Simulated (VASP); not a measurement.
# BiO (R3m) in VASP: a series of runs

One crystal, BiO, is run at these levels: LDA; tasks: equation of state.

Program: VASP 6.6.1. These are calculated values, not measurements. Logs are shortened: lines on timing, memory, paths and dates and some standing lists are left out, and cuts for length are marked.

## 1. Starting point

Symmetry: R3m, No. 160, trigonal system. Conventional cell: a = 3.937 Å, b = 3.937 Å, c = 9.089 Å, α = 90.00°, β = 90.00°, γ = 120.00°. Bi (site symmetry 3m) is surrounded by 4 O at 2.36 to 2.38 Å. Around O (site symmetry 3m) lie 4 Bi at 2.36 to 2.38 Å.

The cell comes from a database or a generator and needn't be the stable form of this composition.

## 2. Equation of state, LDA, 19.52 Å³/atom (a relaxed cell with its volume scaled by 0.96)

The input, INCAR:

```
SYSTEM = BiO
PREC = Accurate
ENCUT = 520
EDIFF = 1E-7
ISMEAR = -1
SIGMA = 0.05
LREAL = .False.
LASPH = .True.
NELM = 60
ALGO = Normal
ISIF = 2
LWAVE = .False.
LCHARG = .False.
GGA = CA
```

The input, KPOINTS:

```
regular mesh
0
Gamma
  8 8 8
  0 0 0
```

The input, POSCAR:

```
BiO                                     
1.0
    1.9420454540      1.1212404657      2.9887548818
   -1.9420454540      1.1212404657      2.9887548818
    0.0000000000     -2.2424809314      2.9887548818
  Bi              O             
     1     1
Direct
     0.0064033807572915    0.0064033807572915    0.0064033807572915
     0.2685966192427070    0.2685966192427070    0.2685966192427070
```

Potentials or basis: VASP PAW LDA potentials, release 64 (Bi_d, O).

On the command line:

```bash
$ cat potpaw_LDA.64/Bi_d/POTCAR potpaw_LDA.64/O/POTCAR > POTCAR
$ mpirun -np 1 vasp_std > vasp.out
```

OUTCAR:

```text
SYSTEM = BiO
   PREC = Accurate
   ENCUT = 520
   EDIFF = 1E-7
   ISMEAR = -1
   LREAL = .False.
   LASPH = .True.
   NELM = 60
   ISIF = 2
   GGA = CA

 ion  position               nearest neighbor table
   1  0.006  0.006  0.006-   2 2.33   2 2.33   2 2.33   2 2.35
   2  0.269  0.269  0.269-   1 2.33   1 2.33   1 2.33   1 2.35

  LATTYP: Found a trigonal (rhomboedric) cell.
 ALAT       =     3.7364925359
 COS(alpha) =     0.4597179507

  Lattice vectors:

 A1 = (   1.9420454540,   1.1212404657,   2.9887548818)
 A2 = (  -1.9420454540,   1.1212404657,   2.9887548818)
 A3 = (   0.0000000000,  -2.2424809314,   2.9887548818)

Analysis of symmetry for initial positions (statically):
=====================================================================
 Subroutine PRICEL returns:
 Original cell was already a primitive cell.

 Routine SETGRP: Setting up the symmetry group for a
 trigonal (rhombohedral) supercell.

 Subroutine GETGRP returns: Found  6 space group operations
 (whereof  6 operations were pure point group operations)
 out of a pool of 12 trial point group operations.

The static configuration has the point symmetry C_3v.

Analysis of symmetry for dynamics (positions and initial velocities):
=====================================================================
 Subroutine PRICEL returns:
 Original cell was already a primitive cell.

 Routine SETGRP: Setting up the symmetry group for a
 trigonal (rhombohedral) supercell.

 Subroutine GETGRP returns: Found  6 space group operations
 (whereof  6 operations were pure point group operations)
 out of a pool of 12 trial point group operations.

The dynamic configuration has the point symmetry C_3v.

 Subroutine INISYM returns: Found  6 space group operations
 (whereof  6 operations are pure point group operations),
 and found     1 'primitive' translations

----------------------------------------------------------------------------------------

                                     Primitive cell

  volume of cell :      39.0481

  direct lattice vectors                    reciprocal lattice vectors
     1.942045454  1.121240466  2.988754882     0.257460503  0.148644891  0.111529164
    -1.942045454  1.121240466  2.988754882    -0.257460503  0.148644891  0.111529164
     0.000000000 -2.242480931  2.988754882     0.000000000 -0.297289782  0.111529164

  length of vectors
     3.736492536  3.736492536  3.736492536     0.317521604  0.317521604  0.317521604

  position of ions in fractional coordinates (direct lattice)
     0.006403381  0.006403381  0.006403381
     0.268596619  0.268596619  0.268596619

  ion indices of the primitive-cell ions
   primitive index   ion index
                 1           1
                 2           2

----------------------------------------------------------------------------------------

 KPOINTS: regular mesh

Automatic generation of k-mesh.
 Grid dimensions read from file:
 generate k-points for:    8    8    8

 Generating k-lattice:

  Cartesian coordinates                     Fractional coordinates (reciprocal lattice)
     0.032182563  0.018580611  0.013941145     0.125000000  0.000000000  0.000000000
    -0.032182563  0.018580611  0.013941145     0.000000000  0.125000000  0.000000000
     0.000000000 -0.037161223  0.013941145     0.000000000  0.000000000  0.125000000

  Length of vectors
     0.039690200  0.039690200  0.039690200

  Shift w.r.t. Gamma in fractional coordinates (k-lattice)
     0.000000000  0.000000000  0.000000000

 Subroutine IBZKPT returns following result:
 ===========================================

 Found     65 irreducible k-points:

 Following reciprocal coordinates:
            Coordinates               Weight
  0.000000  0.000000  0.000000      1.000000
  0.125000 -0.000000 -0.000000      6.000000
  0.250000 -0.000000 -0.000000      6.000000
  0.375000 -0.000000 -0.000000      6.000000
  0.500000 -0.000000 -0.000000      3.000000
  0.125000  0.125000 -0.000000      6.000000
[... 16 lines left out ...]
  0.250000  0.125000  0.125000      6.000000
  0.375000  0.125000  0.125000      6.000000
 [... further k-points ...]
   k-points           NKPTS =     65   k-points in BZ     NKDIM =     65   number of bands    NBANDS=     14
   number of dos      NEDOS =    301   number of ions     NIONS =      2
   total plane-waves  NPLWV =  21952
   dimension x,y,z NGX =    28 NGY =   28 NGZ =   28
   dimension x,y,z NGXF=    56 NGYF=   56 NGZF=   56
   ions per type =               1   1
   NGX,Y,Z   is equivalent  to a cutoff of  12.46, 12.46, 12.46 a.u.
   NGXF,Y,Z  is equivalent  to a cutoff of  24.92, 24.92, 24.92 a.u.
 SYSTEM =  BiO
   PREC   = accura    normal or accurate (medium, high low for compatibility)
   ISTART =      0    job   : 0-new  1-cont  2-samecut
   ICHARG =      2    charge: 1-file 2-atom 10-const
   ISPIN  =      1    spin polarized calculation?
   LNONCOLLINEAR =      F non collinear calculations
   LSORBIT =      F    spin-orbit coupling
   LASPH  =      T    aspherical Exc in radial PAW
   ENCUT  =  520.0 eV  38.22 Ry    6.18 a.u.   6.95  6.95  6.95*2*pi/ulx,y,z
   NELM   =     60;   NELMIN=  2; NELMDL= -5     # of ELM steps
   EDIFF  = 0.1E-06   stopping-criterion for ELM
   LREAL  =      F    real-space projection
   EDIFFG = 0.1E-05   stopping-criterion for IOM
   NSW    =      0    number of steps for IOM
   IBRION =     -1    ionic relax: 0-MD 1-quasi-New 2-CG
   NFREE  =      0    steps in history (QN), initial steepest desc. (CG)
   ISIF   =      2    stress and relaxation
   ISYM   =      2    0-nonsym 1-usesym 2-fastsym
   POTIM  = 0.5000    time-step for ionic-motion
   TEBEG  =    0.0;   TEEND  =   0.0 temperature during run
   PSTRESS=    0.0 pullay stress
   NELECT =      21.0000    total number of electrons
   NUPDOWN=      -1.0000    fix difference up-down
   EMIN   =  10.00;   EMAX   =-10.00  energy-range for DOS
   EFERMI =   0.00;   METHOD = LEGACY
   ISMEAR =    -1;   SIGMA  =   0.05  broadening in eV -4-tet -1-fermi 0-gaus
   EFERMI_NEDOS =   21; number of points for ismear=-14 and -15
   IALGO  =     38    algorithm
   IMIX   =      4    mixing-type and parameters
     AMIX     =   0.40;   BMIX     =  1.00
     AMIX_MAG =   1.60;   BMIX_MAG =  1.00
  volume/ion in A,a.u.               =      19.52       131.75
  Fermi-wavevector in a.u.,A,eV,Ry     =   1.331317  2.515824 24.115021  1.772404
  Thomas-Fermi vector in A             =   2.460337
   LORBIT       =      0    0 simple, 1 ext, 2 COOP (PROOUT), +10 PAW based schemes
   GGA     = CA    functional components
   LHFCALC =     F    Hartree Fock is set to
   AEXX    =    0.0000 exact exchange contribution
   IVDW    =     0    specifies the selected vdW correction
   LEPSILON=     F    determine dielectric tensor
   LRPA    =     F    only Hartree local field effects (RPA)
 non-spin polarized calculation
  energy-cutoff  :      520.00
  volume of cell :       39.05
 maximum number of plane-waves:      1072
   NGX = 13   NGY = 13   NGZ = 13

 number of electron      20.9999995 magnetization

 Free energy of the ion-electron system (eV)
  ---------------------------------------------------
  ext. energy  EPLUGINS =         0.00000000
  ---------------------------------------------------
  free energy    TOTEN  =       -11.29946388 eV

  energy without entropy =      -11.28798281  energy(sigma->0) =      -11.29372334

 E-fermi :   7.6411     XC(G=0): -10.6439

 val. band max:        7.6362418208   @ k =  -0.2500   0.5000   0.2500
 cond. band min:       7.7276813401   @ k =  -0.3750   0.2500   0.0000
 fundamental gap:      0.0914395192
 Fermi energy:         7.6411161905

 k-point     1 :       0.0000    0.0000    0.0000
  band No.  band energies     occupation
      1     -16.2137      2.00000
      2     -16.2137      2.00000
      3     -16.1860      2.00000
      4     -16.1357      2.00000
      5     -16.1357      2.00000
      6     -12.5654      2.00000
      7      -2.5377      2.00000
      8       2.8123      2.00000
      9       2.8123      2.00000
     10       3.1023      2.00000
     11       9.8745      0.00000
     12       9.8745      0.00000
     13      10.4541      0.00000
     14      13.5236      0.00000

 k-point     2 :       0.1250   -0.0000   -0.0000
  band No.  band energies     occupation
      1     -16.2291      2.00000
      2     -16.2079      2.00000
      3     -16.1813      2.00000
      4     -16.1360      2.00000
      5     -16.1345      2.00000
      6     -12.4409      2.00000
      7      -2.7655      2.00000
      8       2.7154      2.00000
      9       2.8691      2.00000
     10       3.0175      2.00000
     11       9.0145      0.00000
     12      10.0434      0.00000
     13      10.4453      0.00000
     14      14.6845      0.00000

 k-point     3 :       0.2500   -0.0000   -0.0000
  band No.  band energies     occupation
      1     -16.2693      2.00000
      2     -16.1976      2.00000
      3     -16.1733      2.00000
      4     -16.1326      2.00000
      5     -16.1239      2.00000
      6     -12.1172      2.00000
      7      -3.3398      2.00000
      8       2.4967      2.00000
      9       2.7904      2.00000
     10       2.9419      2.00000
     11       8.0700      0.00038
     12      10.4011      0.00000
     13      10.4889      0.00000
     14      14.9809      0.00000
[... 324 lines left out ...]
 k-point    23 :       0.2500    0.1250    0.1250
  band No.  band energies     occupation
      1     -16.2504      2.00000
      2     -16.1972      2.00000
      3     -16.1810      2.00000
      4     -16.1417      2.00000
      5     -16.1267      2.00000
      6     -12.2285      2.00000
      7      -2.9797      2.00000
      8       2.3600      2.00000
      9       2.6702      2.00000
     10       3.2311      2.00000
     11       8.3011      0.00000
     12      10.0915      0.00000
     13      10.1924      0.00000
     14      15.7492      0.00000

 k-point    24 :       0.3750    0.1250    0.1250
  band No.  band energies     occupation
      1     -16.2935      2.00000
      2     -16.1850      2.00000
      3     -16.1731      2.00000
      4     -16.1401      2.00000
      5     -16.1113      2.00000
      6     -11.8857      2.00000
      7      -3.5509      2.00000
      8       1.9066      2.00000
      9       2.4533      2.00000
     10       3.5152      2.00000
     11       7.7452      0.22189
     12       9.8904      0.00000
     13      10.5514      0.00000
     14      15.7422      0.00000

 [... further k-points ...]

------------------------ aborting loop because EDIFF is reached ----------------------------------------

  FORCE on cell =-STRESS in cart. coord.  units (eV):
  Direction    XX          YY          ZZ          XY          YZ          ZX
  --------------------------------------------------------------------------------------
  -------------------------------------------------------------------------------------
  Total        1.0886928      1.0886928      0.9711102      0.0000000     -0.0000000      0.0000000
  in kB       44.6700287     44.6700287     39.8455125      0.0000000     -0.0000000      0.0000000
  external PRESSURE =      43.0618566 kB  Pullay stress =       0.0000000 kB

 VOLUME and BASIS-vectors are now :
 -----------------------------------------------------------------------------
  energy-cutoff  :      520.00
  volume of cell :       39.05
      direct lattice vectors                 reciprocal lattice vectors
     1.942045454  1.121240466  2.988754882     0.257460503  0.148644891  0.111529164
    -1.942045454  1.121240466  2.988754882    -0.257460503  0.148644891  0.111529164
     0.000000000 -2.242480931  2.988754882     0.000000000 -0.297289782  0.111529164

 POSITION                                       TOTAL-FORCE (eV/Angst)
 -----------------------------------------------------------------------------------
      0.00000      0.00000      0.05741         0.000000     -0.000000     -0.036198
      0.00000      0.00000      2.40831         0.000000      0.000000      0.036198
 -----------------------------------------------------------------------------------
    total drift:                               -0.000000      0.000000     -0.000456

  FREE ENERGIE OF THE ION-ELECTRON SYSTEM (eV)
  ---------------------------------------------------
  free  energy   TOTEN  =       -11.2994638809 eV

  energy  without entropy=      -11.2879828054  energy(sigma->0) =      -11.29372334
```

Wall time 18 s (1 thread of AMD EPYC 9R45 (Zen 5), shared host); peak memory 0.13 GiB.

What came out:

| Item | Value |
| --- | --- |
| Free energy | -11.2995 eV |
| Pressure | 4.3 GPa |
| Largest force | 0.036 eV/Å |
| Band gap on the k mesh | none (metal or under the smearing width) |

Caveat: spin-orbit coupling is left out, which moves the levels of the heavy elements; an odd number of electrons without spin polarisation forces a metal; a magnetic or distorted state may lie lower.

## 3. Equation of state, LDA, 19.93 Å³/atom (a relaxed cell with its volume scaled by 0.98)

INCAR is that of step 2.

KPOINTS is that of step 2.

The input, POSCAR:

```
BiO                                     
1.0
    1.9554392942      1.1289734029      3.0093676358
   -1.9554392942      1.1289734029      3.0093676358
    0.0000000000     -2.2579468058      3.0093676358
  Bi              O             
     1     1
Direct
     0.0064033807572915    0.0064033807572915    0.0064033807572915
     0.2685966192427070    0.2685966192427070    0.2685966192427070
```

Potentials or basis: VASP PAW LDA potentials, release 64 (Bi_d, O).

On the command line:

```bash
$ cat potpaw_LDA.64/Bi_d/POTCAR potpaw_LDA.64/O/POTCAR > POTCAR
$ mpirun -np 1 vasp_std > vasp.out
```

It took 18 s on 1 thread of AMD EPYC 9R45 (Zen 5), shared host; peak memory 0.13 GiB.

The run converged. Its results:

| Quantity | Value |
| --- | --- |
| Free energy | -11.3164 eV |
| Pressure | 2.1 GPa |
| Largest force | 0.017 eV/Å |
| Band gap on the k mesh | none (metal or under the smearing width) |

Caveat: spin-orbit coupling is left out, which moves the levels of the heavy elements; an odd number of electrons without spin polarisation forces a metal; a magnetic or distorted state may lie lower.

## 4. Equation of state, LDA, 20.34 Å³/atom

INCAR is that of step 3.

KPOINTS is that of step 3.

The input, POSCAR:

```
BiO                                     
1.0
    1.9686521227      1.1366018330      3.0297018178
   -1.9686521227      1.1366018330      3.0297018178
    0.0000000000     -2.2732036660      3.0297018178
  Bi              O             
     1     1
Direct
     0.0064033807572915    0.0064033807572915    0.0064033807572915
     0.2685966192427070    0.2685966192427070    0.2685966192427070
```

On the command line:

```bash
$ cat potpaw_LDA.64/Bi_d/POTCAR potpaw_LDA.64/O/POTCAR > POTCAR
$ mpirun -np 1 vasp_std > vasp.out
```

It took 19 s on 1 thread of AMD EPYC 9R45 (Zen 5), shared host; peak memory 0.13 GiB.

The run converged. Its results:

```
Free energy            : -11.3225 eV
Pressure               : 0.1 GPa
Band gap on the k mesh : none (metal or under the smearing width)
```

Caveat: spin-orbit coupling is left out, which moves the levels of the heavy elements; an odd number of electrons without spin polarisation forces a metal; a magnetic or distorted state may lie lower.

## 5. Equation of state, LDA, 20.74 Å³/atom (a relaxed cell with its volume scaled by 1.02)

INCAR is that of step 4.

KPOINTS is that of step 4.

The input, POSCAR:

```
BiO                                     
1.0
    1.9816899339      1.1441292168      3.0497666530
   -1.9816899339      1.1441292168      3.0497666530
    0.0000000000     -2.2882584336      3.0497666530
  Bi              O             
     1     1
Direct
     0.0064033807572915    0.0064033807572915    0.0064033807572915
     0.2685966192427070    0.2685966192427070    0.2685966192427070
```

On the command line:

```bash
$ cat potpaw_LDA.64/Bi_d/POTCAR potpaw_LDA.64/O/POTCAR > POTCAR
$ mpirun -np 1 vasp_std > vasp.out
```

Wall time 18 s (1 thread of AMD EPYC 9R45 (Zen 5), shared host); peak memory 0.13 GiB.

It converged, with:

```yaml
Free_energy: -11.3190 eV
Pressure: -1.7 GPa
Largest_force: 0.017 eV/Å
Band_gap_on_the_k_mesh: none (metal or under the smearing width)
```

Caveat: spin-orbit coupling is left out, which moves the levels of the heavy elements; an odd number of electrons without spin polarisation forces a metal; a magnetic or distorted state may lie lower.

## 6. Equation of state, LDA, 21.15 Å³/atom (a relaxed cell with its volume scaled by 1.04)

INCAR is that of step 5.

KPOINTS is that of step 5.

The input, POSCAR:

```
BiO                                     
1.0
    1.9945584109      1.1515588355      3.0695708874
   -1.9945584109      1.1515588355      3.0695708874
    0.0000000000     -2.3031176710      3.0695708874
  Bi              O             
     1     1
Direct
     0.0064033807572915    0.0064033807572915    0.0064033807572915
     0.2685966192427070    0.2685966192427070    0.2685966192427070
```

Potentials or basis: VASP PAW LDA potentials, release 64 (Bi_d, O).

On the command line:

```bash
$ cat potpaw_LDA.64/Bi_d/POTCAR potpaw_LDA.64/O/POTCAR > POTCAR
$ mpirun -np 1 vasp_std > vasp.out
```

Wall time 21 s (1 thread of AMD EPYC 9R45 (Zen 5), shared host); peak memory 0.14 GiB.

It converged, with:

| Property | Result |
| --- | --- |
| Free energy | -11.3070 eV |
| Pressure | -3.3 GPa |
| Largest force | 0.032 eV/Å |
| Band gap on the k mesh | none (metal or under the smearing width) |

Caveat: spin-orbit coupling is left out, which moves the levels of the heavy elements; an odd number of electrons without spin polarisation forces a metal; a magnetic or distorted state may lie lower.

## 7. Equation of state, LDA

This step only gathers the single runs of the series.

Results:

```yaml
Equilibrium_volume: 20.39 Å³/atom
Bulk_modulus_at_fixed_shape_and_positions: 94 GPa
Pressure_derivative_of_the_bulk_modulus: "4.5 (rough: it moves with the points fitted)"
```

Energy against volume, from the lowest point:
```
volume (Å³/atom)  energy (meV/atom)
          19.524              11.53
          19.931               3.09
          20.338               0.00
          20.744               1.74
          21.151               7.78
```

Caveat: the cell was scaled at fixed shape and fractional positions, which overstates the stiffness of a crystal with free parameters, most of all of layers and chains; spin-orbit coupling is left out, which moves the levels of the heavy elements.
